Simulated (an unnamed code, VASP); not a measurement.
# Cross-check of SnS2 (Berndtite-2T) between VASP and the unnamed code

Wanted: the spread between two codes on one cell, functional and k mesh. Of the first pair: The cell is taken from a series of runs on this material, whose earlier steps may have relaxed, scaled, displaced or heated it; both programs get it as it stands.

Main program and level: unnamed code; plane waves, with VASP 6.6.1 beside it; RPBE.

## 1. Starting point

It takes space group P-3m1 (No. 164, trigonal). The conventional cell has a = 3.740 Å, b = 3.740 Å, c = 7.693 Å, α = 90.00°, β = 90.00°, γ = 120.00°. Sn has 6 S at 2.62 Å nearest. Nearest to S lie 3 Sn at 2.62 Å. Farther neighbours and most contacts between anions are not listed.

As a file:

```cif
data_structure
_symmetry_space_group_name_H-M 'P-3m1'
_symmetry_Int_Tables_number 164
_cell_length_a 3.7395
_cell_length_b 3.7395
_cell_length_c 7.6934
_cell_angle_alpha 90.000
_cell_angle_beta 90.000
_cell_angle_gamma 120.000
_cell_volume 93.17
loop_
_atom_site_label
_atom_site_type_symbol
_atom_site_symmetry_multiplicity
_atom_site_Wyckoff_symbol
_atom_site_fract_x
_atom_site_fract_y
_atom_site_fract_z
_atom_site_occupancy
Sn1 Sn 1 a 0.00000 0.00000 0.00000 1
S1 S 2 d 0.33333 0.66667 0.19234 1
```

## 2. VASP: relaxation of cell and atoms, RPBE, pair 1

The relaxed volume is the usual yardstick between codes: in a stiff, nearly cubic crystal its relative difference is about their pressure difference at one cell divided by the bulk modulus.

Lines of VASP's logs that name or quote its potential files are left out.

Input file INCAR:

```
SYSTEM = SnS2
PREC = Accurate
ENCUT = 500
EDIFF = 1E-07
NELM = 120
ISMEAR = 0
SIGMA = 0.02
LREAL = .FALSE.
ALGO = Normal
GGA = RP
NBANDS = 19
LORBIT = 11
LWAVE = .FALSE.
LCHARG = .FALSE.
ISIF = 3
IBRION = 2
NSW = 80
EDIFFG = -0.005
LASPH = .TRUE.
GGA_COMPAT = .FALSE.
NELMIN = 4
EFERMI = MIDGAP
KPAR = 2
```

Input file POSCAR:

```
SnS2
1.0
    3.7395430000      0.0000000000      0.0000000000
   -1.8697720000      3.2385400000      0.0000000000
    0.0000000000      0.0000000000      7.6934370000
Sn S
1 2
Direct
    0.0000000000      0.0000000000      0.0000000000
    0.3333333195      0.6666664608      0.1923443319
    0.6666667935      0.3333332304      0.8076556681
```

Input file KPOINTS:

```
Automatic mesh
0
Gamma
9 9 4
0 0 0
```

Potentials, in the order of the species: Sn_d and S (PBE family, release 64).

Started as:

```console
mpirun -np 2 vasp_std
```

Numbers of over 12 decimals in the logs are rounded to 6 here.

Output:

```text
[banner, memory and clock lines left out]
running    2 mpi-ranks, on    1 nodes
 distrk:  each k-point on    1 cores,    2 groups
 distr:  one band on    1 cores,    1 groups

 POSCAR found type information on POSCAR SnS
 POSCAR found :  2 types and       3 ions
|                                                                             |
|               ----> ADVICE to this user running VASP <----                  |
|                                                                             |
|     You enforced a specific xc type in the INCAR file but a different       |
|     [... a line on the potential file left out ...]
|     I HOPE YOU KNOW WHAT YOU ARE DOING!                                     |
|                                                                             |

 LDA part: xc-table for (Slater+PW92), standard interpolation
 POSCAR, INCAR and KPOINTS ok, starting setup
 FFT: planning ... GRIDC
 FFT: planning ... GRID_SOFT
 FFT: planning ... GRID
 WAVECAR not read
 entering main loop
       N       E                     dE             d eps       ncg     rms          rms(c)
DAV:   1     0.209832909793E+03    0.20983E+03   -0.11954E+04  1643   0.143E+03
DAV:   2     0.122869794824E+02   -0.19755E+03   -0.19125E+03  1841   0.365E+02
DAV:   3    -0.119196469405E+02   -0.24207E+02   -0.23773E+02  1978   0.121E+02
DAV:   4    -0.128345037482E+02   -0.91486E+00   -0.91307E+00  2063   0.255E+01
DAV:   5    -0.128636767066E+02   -0.29173E-01   -0.29171E-01  2445   0.437E+00    0.853E+00
DAV:   6    -0.123623204286E+02    0.50136E+00   -0.11203E+00  2505   0.111E+01    0.634E+00
DAV:   7    -0.123523040754E+02    0.10016E-01   -0.32186E-01  1967   0.363E+00    0.204E+00
DAV:   8    -0.123526150518E+02   -0.31098E-03   -0.34571E-02  2291   0.185E+00    0.591E-01
DAV:   9    -0.123534099370E+02   -0.79489E-03   -0.38769E-03  1857   0.475E-01    0.181E-01
DAV:  10    -0.123534246871E+02   -0.14750E-04   -0.44217E-04  2309   0.153E-01    0.943E-02
DAV:  11    -0.123535466680E+02   -0.12198E-03   -0.22678E-04  1834   0.920E-02    0.337E-02
DAV:  12    -0.123535443479E+02    0.23201E-05   -0.69156E-06  2173   0.197E-02    0.265E-02
DAV:  13    -0.123535485488E+02   -0.42009E-05   -0.10458E-05  1824   0.210E-02    0.720E-03
DAV:  14    -0.123535484804E+02    0.68379E-07   -0.37960E-07  2143   0.396E-03
   1 F= -.12353548E+02 E0= -.12353548E+02  d E =-.123535E+02
[...]
2 F= -.12353599E+02 E0= -.12353599E+02  d E =-.503672E-04
[...]
3 F= -.12353622E+02 E0= -.12353622E+02  d E =-.732380E-04
[...]
4 F= -.12353622E+02 E0= -.12353622E+02  d E =-.731488E-04
 curvature:  -0.31 expect dE=-0.477E-05 dE for cont linesearch -0.158E-09
 trial: gam= 0.06644 g(F)=  0.749E-05 g(S)=  0.786E-05 ort = 0.339E-06 (trialstep = 0.924E+00)
 search vector abs. value=  0.164E-04
 bond charge predicted
       N       E                     dE             d eps       ncg     rms          rms(c)
DAV:   1    -0.123536509893E+02   -0.29335E-04   -0.80263E-04  1741   0.216E-01    0.251E-02
DAV:   2    -0.123536366431E+02    0.14346E-04   -0.50688E-05  2288   0.710E-02    0.142E-02
DAV:   3    -0.123536318409E+02    0.48022E-05   -0.95216E-06  2185   0.339E-02    0.608E-03
DAV:   4    -0.123536311779E+02    0.66303E-06   -0.17321E-06  2228   0.128E-02    0.274E-03
DAV:   5    -0.123536311350E+02    0.42862E-07   -0.38507E-07  1874   0.508E-03
   5 F= -.12353631E+02 E0= -.12353631E+02  d E =-.950578E-05
 trial-energy change:   -0.000010  1 .order   -0.000010   -0.000014   -0.000005
 step:   1.4204(harm=  1.4204)  dis= 0.00057  next Energy=   -12.353633 (dE=-0.109E-04)
 reached required accuracy - stopping structural energy minimisation
```

OUTCAR, selected parts (step 2):

```text
ion  position               nearest neighbor table
   1  0.000  0.000  0.000-   3 2.62   2 2.62   2 2.62   3 2.62   3 2.62   2 2.62
   2  0.333  0.667  0.192-   1 2.62   1 2.62   1 2.62
   3  0.667  0.333  0.808-   1 2.62   1 2.62   1 2.62

  LATTYP: Found a hexagonal cell.
 ALAT       =     3.7395430000
 C/A-ratio  =     2.0573201057

 Subroutine GETGRP returns: Found 12 space group operations
 (whereof 12 operations were pure point group operations)

The static configuration has the point symmetry D_3d.

 Found     43 irreducible k-points:

   k-points           NKPTS =     43   k-points in BZ     NKDIM =     43   number of bands    NBANDS=     19

   dimension x,y,z NGX =    28 NGY =   28 NGZ =   56
   dimension x,y,z NGXF=    56 NGYF=   56 NGZF=  112

   ENCUT  =  500.0 eV  36.75 Ry    6.06 a.u.   6.82  6.82 14.03*2*pi/ulx,y,z

   NELECT =      26.0000    total number of electrons

 k-points in reciprocal lattice and weights: Automatic mesh
   0.00000000  0.00000000  0.00000000       0.003
   0.11111111  0.00000000  0.00000000       0.019
   0.22222222  0.00000000  0.00000000       0.019
   0.33333333  0.00000000  0.00000000       0.019
   0.44444444  0.00000000  0.00000000       0.019
   0.11111111  0.11111111  0.00000000       0.019
   0.22222222  0.11111111  0.00000000       0.037
   0.33333333  0.11111111  0.00000000       0.037
   0.44444444  0.11111111  0.00000000       0.019
[...]
0.33333333  0.22222222  0.50000000       0.037
   0.33333333  0.33333333  0.50000000       0.006

 average (electrostatic) potential at core
       1-104.9587       2 -88.7716       3 -88.7716

 E-fermi :   2.3331

 k-point     1 :       0.0000    0.0000    0.0000
  band No.  band energies     occupation
    ...
      9       0.9904      2.00000
     10       1.0445      2.00000
     11       1.0445      2.00000
     12       1.3901      2.00000
     13       1.3901      2.00000
     14       3.6600      0.00000
     15       5.3628      0.00000
     16       6.9205      0.00000
     17       6.9205      0.00000
     18       8.5274      0.00000
    ...

 k-point     2 :       0.1111    0.0000    0.0000
  band No.  band energies     occupation
    ...
      9       0.1881      2.00000
     10       0.6989      2.00000
     11       0.9459      2.00000
     12       1.0289      2.00000
     13       1.4910      2.00000
     14       4.1201      0.00000
     15       5.9157      0.00000
     16       6.7344      0.00000
     17       7.1924      0.00000
     18       8.9699      0.00000
    ...

 k-point     3 :       0.2222    0.0000    0.0000
  band No.  band energies     occupation
    ...
      9      -1.0479      2.00000
     10       0.1170      2.00000
     11       0.1515      2.00000
     12       1.1112      2.00000
     13       1.4776      2.00000
     14       4.1679      0.00000
     15       6.2621      0.00000
     16       7.5724      0.00000
     17       7.7313      0.00000
     18       9.1140      0.00000
    ...

  Total       -0.0015787     -0.0015787      0.0066197      0.0000000      0.0000000     -0.0000000
  in kB       -0.0272036     -0.0272036      0.1140653      0.0000000      0.0000000     -0.0000000
  external PRESSURE =       0.0198860 kB  Pullay stress =       0.0000000 kB

  energy-cutoff  :      500.00
  volume of cell :       92.98
      direct lattice vectors                 reciprocal lattice vectors
     3.735910046  0.000000001  0.000000000     0.267672398  0.154540736 -0.000000000
    -1.867955522  3.235393767 -0.000000000    -0.000000000  0.309081389 -0.000000000
     0.000000000  0.000000000  7.692571593    -0.000000000  0.000000000  0.129995540

 POSITION                                       TOTAL-FORCE (eV/Angst)
 -----------------------------------------------------------------------------------
      1.86795      3.23539      7.69257         0.000000     -0.000000      0.000000
      0.00000      2.15693      1.47974         0.000000      0.000000      0.003663
      1.86796      1.07846      6.21283        -0.000000     -0.000000     -0.003663
 -----------------------------------------------------------------------------------
    total drift:                               -0.000512      0.000512      0.000000

  FREE ENERGIE OF THE ION-ELECTRON SYSTEM (eV)
  ---------------------------------------------------
  free  energy   TOTEN  =       -12.3536311350 eV

  energy  without entropy=      -12.3536311350  energy(sigma->0) =      -12.35363114

 reached required accuracy - stopping structural energy minimisation

 total charge
# of ion       s       p       d       tot
------------------------------------------
    1        1.020   0.978  10.117  12.116
    2        1.366   2.333   0.000   3.699
    3        1.366   2.333   0.000   3.699
--------------------------------------------------
tot          3.752   5.645  10.117  19.514

[... 3 further parts left out ...]
```

CONTCAR:

```
SnS2
   1.00000000000000
     3.7359100455460861    0.0000000005607085    0.0000000000000000
    -1.8679555218017065    3.2353937666471704   -0.0000000000000000
     0.0000000000000000    0.0000000000000000    7.6925715932434180
  Sn              S
     1     2
Direct
     1.0000000000000000    1.0000000000000000    1.0000000000000000
     0.3333333194999994    0.6666664608000019    0.1923596798111615
     0.6666667934999992    0.3333332304000010    0.8076403201888385
```

The run keeps the 12 symmetry operations of its start, so it cannot find a distortion of lower symmetry.

## 3. The unnamed code: relaxation of cell and atoms, RPBE, pair 1

The unnamed code runs on its default PAW (the set named soft_2) files.

The same cell, functional, mesh and smearing now go to the unnamed code, which takes its cutoff from its data sets.

Input file input.yaml:

```yaml
crystal:
  lattice:
    - [3.7395434859, 0.0, 0.0]
    - [-1.8697717429, 3.2385396573, 0.0]
    - [0.0, 0.0, 7.693436689]
  atoms:
    - { symbol: Sn, position: [0.0, 0.0, 0.0] }
    - { symbol: S, position: [0.3333333333, 0.6666666667, 0.1923443021] }
    - { symbol: S, position: [0.6666666667, 0.3333333333, 0.8076556979] }
kpoints:
  mp_grid: { grid: [9, 9, 4] }
hamiltonian:
  xc: rpbe
scf:
  occupations: { method: gaussian, width: 0.02 }
output:
  forces: true
  stress: true
  eigenvalues: true
relax:
  adjacent_minimum: "off"
  f_tol: 0.005
  max_steps: 80
  cell: { stress_tol: 0.05 }
```

Started as:

```console
dft run input.yaml --threads 8 --pin off --max-ram 14336MiB --backend cpu --events-out ev --progress --plain --runs-dir out
```

Output:

```text
Engine: dft, x86_64-unknown-linux-gnu
Pseudopotentials: kind: paw
Pseudopotential: Sn, paw, valence charge 14, recommended cutoff 420 eV (normal), Sn.paw
Pseudopotential: S, paw, valence charge 6, recommended cutoff 420 eV (normal), S.paw
Functional definition: RPBE
  parameter kappa = 0.804
  parameter beta = 0.066725
  exchange = rpbe_x(kappa = kappa, mu = beta*pi^2/3)
  correlation = pbe_c(beta = beta)
Crystal: 3 atoms, lattice volume = 93.173 Å³
Basis set: ecut = 420 eV, 1801 PW (Γ), exchange–correlation on 50×50×108 points (8 copies of the dense FFT grid, shifted against one another)
Bands: 17, of which v1, the nominal top of the filled ones, is band 13 counted from 1 (12 counted from 0)
Symmetry: 12 space group operations
Space group: P-3m1 (ITA 164), of the structure as read, at distance tolerance 4.5e-5 Å
k-points: 43 of 324
Non-local potential: Sn, projectors of the file, l = 0: 2, l = 1: 2, l = 2: 2, l = 3: 2
Non-local potential: S, projectors of the file, l = 0: 2, l = 1: 2, l = 2: 2
PAW form: soft (Blöchl's): semilocal exchange-correlation on the pseudo side does not see the compensation charge
PAW frozen core: Sn, regenerated for the run's functional, and the local potential with it (the file was generated under x = pbe(κ = 0.804, μ = 0.219515), c = pbe(β = 0.066725))
PAW frozen core: S, regenerated for the run's functional, and the local potential with it (the file was generated under x = pbe(κ = 0.804, μ = 0.219515), c = pbe(β = 0.066725))
PAW one-centre angular grid: Sn, 590 points (default); XC on 64 Gauss nodes
PAW one-centre angular grid: S, 110 points (default); XC on 64 Gauss nodes
Initial density: superposition of atomic densities (neutral atoms: chi_scale 0, normalization atom), corrected by the library's trained network
Initial wavefunctions: pseudopotential atomic-orbital guess
Functional: x = rpbe, c = pbe(β = 0.066725)
SCF iter   1: F=—  HF=-7845.066826 eV  |F-HF|=—  |Δ(HF+E_count)|=         —  Δρ=2.95e-3  dr2=9.98e-3  ethr=1.77e-3  ⟨swp⟩=6.9  Hψ=4470  notcnv=0
preconditioner: auto → Resta (q_TF=auto, 2.205 Å⁻¹)  ε∞=2.5  [insulator: Δε(μ)=1.677 eV  Ē_g=15.846 eV  σ=0.020 eV  W_gap=1.00  n_scr=22 (ndim 8)  ℏωp=19.6 eV  f_vac=0.251  D(μ)=0.00/eV (n_scr^D=0)  ε∞_Penn≈2.5]
SCF iter   2: F=—  HF=-7845.064616 eV  |F-HF|=—  |Δ(HF+E_count)|=   2.21e-3  Δρ=1.29e-3  dr2=9.88e-4  ethr=3.84e-5  ⟨swp⟩=3.0  Hψ=1779  notcnv=0
SCF iter   3: F=—  HF=-7845.064479 eV  |F-HF|=—  |Δ(HF+E_count)|=   1.36e-4  Δρ=4.73e-4  dr2=1.45e-4  ethr=3.80e-6  ⟨swp⟩=2.0  Hψ=1094  notcnv=0
SCF iter   4: F=—  HF=-7845.064456 eV  |F-HF|=—  |Δ(HF+E_count)|=   2.38e-5  Δρ=7.02e-5  dr2=6.06e-6  ethr=5.59e-7  ⟨swp⟩=2.1  Hψ=1069  notcnv=0
SCF iter   5: F=—  HF=-7845.064371 eV  |F-HF|=—  |Δ(HF+E_count)|=   8.44e-5  Δρ=2.54e-5  dr2=8.13e-7  ethr=2.33e-8  ⟨swp⟩=2.9  Hψ=1324  notcnv=0
SCF iter   6: F=-7845.064372 eV  HF=-7845.064371 eV  |F-HF|=5.13e-8  |Δ(HF+E_count)|=   2.85e-7  Δρ=6.49e-6  dr2=9.32e-8  ethr=3.85e-10  ⟨swp⟩=4.7  Hψ=3759  notcnv=0
SCF 1 converged in 6 iterations: F = -7845.064372 eV  dr2 = 9.32e-8
  greatest PAW one-centre occupation: 0.993 electrons in one spin orbital (limit 2), on the Sn atom at site 0 (counted from 0), in its partial waves of l = 2
relax step   1: F+E_penalty+E_count = -7845.06437153 eV  Δ(F+E_penalty+E_count) = +0.000e0 eV  max|allowed force component| = 1.455e-3 eV/Å  Δτ_max = 0.0000 Å  P = -0.004 GPa  Ω = 93.173 Å³  (6 SCF iters, dr2 threshold 1.00e-7 eV, accepted)
Initial density: handed on by an earlier stage of this run
Initial wavefunctions: pseudopotential atomic-orbital guess (no wavefunctions were taken with the density)
iter 1 solved again at ethr=3.40e-7 eV; its pass at ethr=3.10e-3 eV (dr2=8.85e-5 eV) is discarded
SCF iter   1: F=—  HF=-7845.064456 eV  |F-HF|=—  |Δ(HF+E_count)|=         —  Δρ=6.47e-6  dr2=8.98e-8  ethr=3.40e-7  ⟨swp⟩=3.4  Hψ=6590  notcnv=0
eigensolver tolerance schedule: the retry pair's looser diagonalisation over-reported the residual by 984.86 of it (diagonalisation noise at 0.12 of the residual, at the tolerance the schedule requests for it); recorded, not acted on — ethr = c·dr2/N_el stays at c = 1.0e-1
preconditioner: auto → Resta (q_TF=auto, 2.205 Å⁻¹)  ε∞=2.5  [insulator: Δε(μ)=1.683 eV  Ē_g=15.867 eV  σ=0.020 eV  W_gap=1.00  n_scr=22 (ndim 8)  ℏωp=19.6 eV  f_vac=0.251  D(μ)=0.00/eV (n_scr^D=0)  ε∞_Penn≈2.5]
SCF iter   2: F=—  HF=-7845.064372 eV  |F-HF|=—  |Δ(HF+E_count)|=   8.45e-5  Δρ=4.02e-6  dr2=2.44e-8  ethr=3.45e-10  ⟨swp⟩=3.2  Hψ=1536  notcnv=0
SCF iter   3: F=—  HF=-7845.064372 eV  |F-HF|=—  |Δ(HF+E_count)|=   4.62e-8  Δρ=1.81e-6  dr2=4.64e-9  ethr=9.38e-11  ⟨swp⟩=2.0  Hψ=1073  notcnv=0
SCF iter   4: F=—  HF=-7845.064372 eV  |F-HF|=—  |Δ(HF+E_count)|=   1.06e-8  Δρ=4.50e-7  dr2=1.69e-10  ethr=1.79e-11  ⟨swp⟩=2.0  Hψ=1071  notcnv=0
SCF iter   5: F=-7845.064372 eV  HF=-7845.064372 eV  |F-HF|=3.64e-12  |Δ(HF+E_count)|=  3.45e-10  Δρ=6.79e-8  dr2=5.19e-12  ethr=1.00e-12  ⟨swp⟩=7.2  Hψ=3794  notcnv=0
SCF 2 converged in 5 iterations: F = -7845.064372 eV  dr2 = 5.19e-12
relax step   2: F+E_penalty+E_count = -7845.06437158 eV  Δ(F+E_penalty+E_count) = -5.554e-8 eV  max|allowed force component| = 1.471e-3 eV/Å  Δτ_max = 0.0000 Å  P = -0.004 GPa  Ω = 93.173 Å³  stress off target by 2.42e-2 GPa  SCF on the basis re-selected at this cell (its energy is not comparable with the rows above)  (5 SCF iters)
basis re-selected at this cell: Δ(F+E_penalty+E_count) = -5.554e-8 eV, ΔP = -0.000 GPa vs the last step (what re-selecting the basis moved, of the pressure what is left beyond the Pulay correction that the steps carried, after the strain that the cell walked since its last selection, with what the two solves' SCF thresholds leave and, on support functions, any second-order correction that the steps lacked; it is no m [...]
SCF converged after 5 iterations
Free energy (F): -7845.064372 eV
Harris-Foulkes:  -7845.064372 eV  (|F-HF|=3.64e-12)
Internal energy: -7845.064372 eV  (E = F + TS)
E sigma→0 (E₀):  -7845.064372 eV
Fermi energy:    3.641901 eV
--- Per-component energies (eV) ---
  E_band       = -206.791107
  E_kinetic    = 397.567965
  E_local      = -2630.946823  (includes V_loc(G=0)·N_el)
  E_nonlocal   = 25.205662
  E_hartree    = 1321.023062
  E_xc         = -574.684568
  E_vxc        = -266.355270  (∫ρ·V_xc dr)
  E_paw        = -5357.738825  (= ΣΔE_a)
  E_vpaw       = -374.308759  (= ΣTr[D̂ρ^β])
  E_aug_tail   = 0.000003  (compensation charges beyond the density's cutoff)
  E_ewald      = -1025.443988
  E_core_change = -0.046859  (= ΣΔE_core)
  E_smearing   = -0.000000  (= −TS)
  E_closure    = 0.000000  (closes the sum)
  Σ components = -7845.064372   (vs F -7845.064372, Δ=0.00e0)
--- Forces (eV/Å), atoms counted from 1 ---
  atom   1  Sn     0.00000000     0.00000000     0.00000000
  atom   2  S      0.00000000     0.00000000    -0.00147073
  atom   3  S      0.00000000     0.00000000     0.00147073
  max |Σ_I F_I| component: 9.25e-18 eV/Å
--- Stress (GPa, compression-positive) ---
       -0.017665       0.000000      -0.000000
        0.000000      -0.017665       0.000000
       -0.000000       0.000000       0.024168
  P = ⅓ Tr σ = -0.0037 GPa (-0.037 kbar)
--- Band table (eV; the first three rows and the last of 43) ---
  k-point 0: bands = [... 9 lower, 2.3524, 2.3524, 2.6977, 2.6977, 4.9419, 6.6617, 8.2171, 8.2171]
  k-point 1: bands = [... 9 lower, 2.3514, 2.3514, 2.6991, 2.6991, 5.0930, 6.6583, 8.2122, 8.2122]
  k-point 2: bands = [... 9 lower, 2.3503, 2.3503, 2.7005, 2.7005, 5.2346, 6.6541, 8.2073, 8.2073]
  k-point 42: bands = [... 9 lower, -0.4764, -0.0488, 2.3547, 2.3547, 5.5155, 8.9095, 8.9095, 10.1821]
--- Relaxed structure (1 steps of the walk, 1 accepted, 1 SCFs on fresh bases) ---
  F+E_penalty+E_count = -7845.06437158 eV   max|allowed force component| = 1.471e-3 eV/Å   (the final SCF, on the basis selected at the relaxed cell)
  cell:  # Å, volume = 93.1726 Å³
    - [3.739543, -2.886743349828836e-11, 0.0]
    - [-1.869772, 3.238540, 0.0]
    - [0.0, 0.0, 7.693436689]
  atoms:
    - { symbol: Sn, position: [0.0, 0.0, 0.0] }
    - { symbol: S, position: [0.333333, 0.666667, 0.192344] }
    - { symbol: S, position: [0.666667, 0.333333, 0.807656] }
```

The job ended after 0.89 s (8 threads of Intel Xeon 6975P-C (Granite Rapids), shared host; peak memory 0.54 GiB).

The column dr2 measures how far the density is from self-consistency, as an energy; F and HF (Harris–Foulkes) agree once it is small.

## 4. Differences

Known differences besides the potentials themselves: the cutoff is 420 eV in the unnamed code and 500 eV in VASP; the unnamed code makes its cores anew for this functional, VASP keeps those of its PBE data sets; the unnamed code adds a Pulay correction to the stress that steers its cell, VASP none. Total energies have different zeros and are not compared.

Compared:

```
                                         quantity  unnamed  VASP  difference
                                      volume (Å³)   93.17  92.98     +0.21 %
edge a after relaxation, in the typed setting (Å)   3.740  3.736     +0.10 %
edge c after relaxation, in the typed setting (Å)   7.693  7.693     +0.01 %
```

(Part 1 of 2 ends here.)

[Lines on the potential files, build, host, timing and source positions are cut from VASP's logs without a mark.]

[Logs are printed without paths, hosts, clocks, repeated set-up lines and the standing remarks that a program may print on its own settings, such as how far it seeks lower states.]

[Hosts, paths, dates, database ids (printed as entryN), source tags and the programs' standing remarks are cut or masked in the printed files.]

[VASP runs that did not converge can be left out without a line of their own.]
